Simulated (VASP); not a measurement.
## BaH4Br2O2: electric field gradients with PBE

The system is BaH4Br2O2.

```
Ba H Br O
1.0
     5.28961   -3.63418    0.00000
     5.28961    3.63418    0.00000
    -3.40301    0.00000    7.78034
Ba H Br O
2 8 4 4
Direct
  0.89914 0.10086 0.25000
  0.10086 0.89914 0.75000
  0.22609 0.59421 0.04533
  0.40579 0.77391 0.45467
  0.77391 0.40579 0.95467
  0.59421 0.22609 0.54533
  0.38535 0.75741 0.12797
  0.24259 0.61465 0.37203
  0.61465 0.24259 0.87203
  0.75741 0.38535 0.62797
  0.31106 0.25692 0.15113
  0.74308 0.68893 0.34887
  0.68893 0.74308 0.84887
  0.25692 0.31106 0.65113
  0.22991 0.75152 0.05731
  0.24848 0.77009 0.44269
  0.77009 0.24848 0.94269
  0.75152 0.22991 0.55731
```

The cell comes from a database or a generator and needn't be the stable form of this composition.

```
Program                : VASP 6.6.1
Task                   : electric field gradients
Functional             : PBE
Potentials or basis    : VASP PAW PBE potentials, release 64 (Ba_sv, H, Br, O)
Cutoff                 : 520 eV
k mesh                 : 4 × 4 × 3
Occupations            : fermi-dirac, width 0.02 eV
Spin                   : non-collinear spin, zero start, spin-orbit coupling
Dipole correction      : no
Further INCAR settings : ALGO = Normal; EDIFF = 1e-08; NBANDS = 108
```

```json
{
 "Pressure": "0.0 GPa",
 "Largest force": "0.116 eV/Å",
 "Net moment": "0.00 μB per cell",
 "Valence electrons inside the program's atomic spheres": "Ba 7.80; H 0.71; Br 4.89; O 5.20"
}
```

Forces in eV/Å, atoms in the order of the input:
```
Ba   0.000  0.019  0.000
Ba   0.000 -0.019  0.000
H    0.056 -0.010  0.072
H   -0.056 -0.010 -0.072
H   -0.056  0.010 -0.072
H    0.056  0.010  0.072
H    0.001 -0.080  0.065
H   -0.001 -0.080 -0.065
H   -0.001  0.080 -0.065
H    0.001  0.080  0.065
Br   0.016  0.046 -0.009
Br  -0.016  0.046  0.009
Br  -0.016 -0.046  0.009
Br   0.016 -0.046 -0.009
O   -0.063  0.068 -0.070
O    0.063  0.068  0.070
O    0.063 -0.068  0.070
O   -0.063 -0.068 -0.070
```

Stress tensor (GPa, compression positive):
```
-0.07  0.00  0.01
 0.00 -0.03  0.00
 0.01  0.00  0.06
```

Moments on the atoms (μB; x, y, z):
```
Ba  0.00 0.00 0.00
Ba  0.00 0.00 0.00
H   0.00 0.00 0.00
H   0.00 0.00 0.00
H   0.00 0.00 0.00
H   0.00 0.00 0.00
H   0.00 0.00 0.00
H   0.00 0.00 0.00
H   0.00 0.00 0.00
H   0.00 0.00 0.00
Br  0.00 0.00 0.00
Br  0.00 0.00 0.00
Br  0.00 0.00 0.00
Br  0.00 0.00 0.00
O   0.00 0.00 0.00
O   0.00 0.00 0.00
O   0.00 0.00 0.00
O   0.00 0.00 0.00
```

Electric field gradients, principal values (V/Å²):
```tsv
atom	Vxx	Vyy	Vzz
1 Ba	-14.445	-72.012	86.457
2 Ba	-14.445	-72.012	86.457
3 H	-15.576	-19.446	35.023
4 H	-15.576	-19.446	35.023
5 H	-15.576	-19.446	35.023
6 H	-15.576	-19.446	35.023
7 H	-15.963	-19.720	35.683
8 H	-15.963	-19.720	35.683
9 H	-15.963	-19.720	35.683
10 H	-15.963	-19.720	35.683
11 Br	4.209	6.914	-11.123
12 Br	4.209	6.914	-11.123
13 Br	4.209	6.914	-11.123
14 Br	4.209	6.914	-11.123
15 O	12.517	121.199	-133.716
16 O	12.517	121.199	-133.716
17 O	12.517	121.199	-133.716
18 O	12.517	121.199	-133.716
```

Wall time 18 min on 1 thread of Intel(R) Xeon(R) 6975P-C (Granite Rapids), on a shared host, peak memory 1.4 GiB.
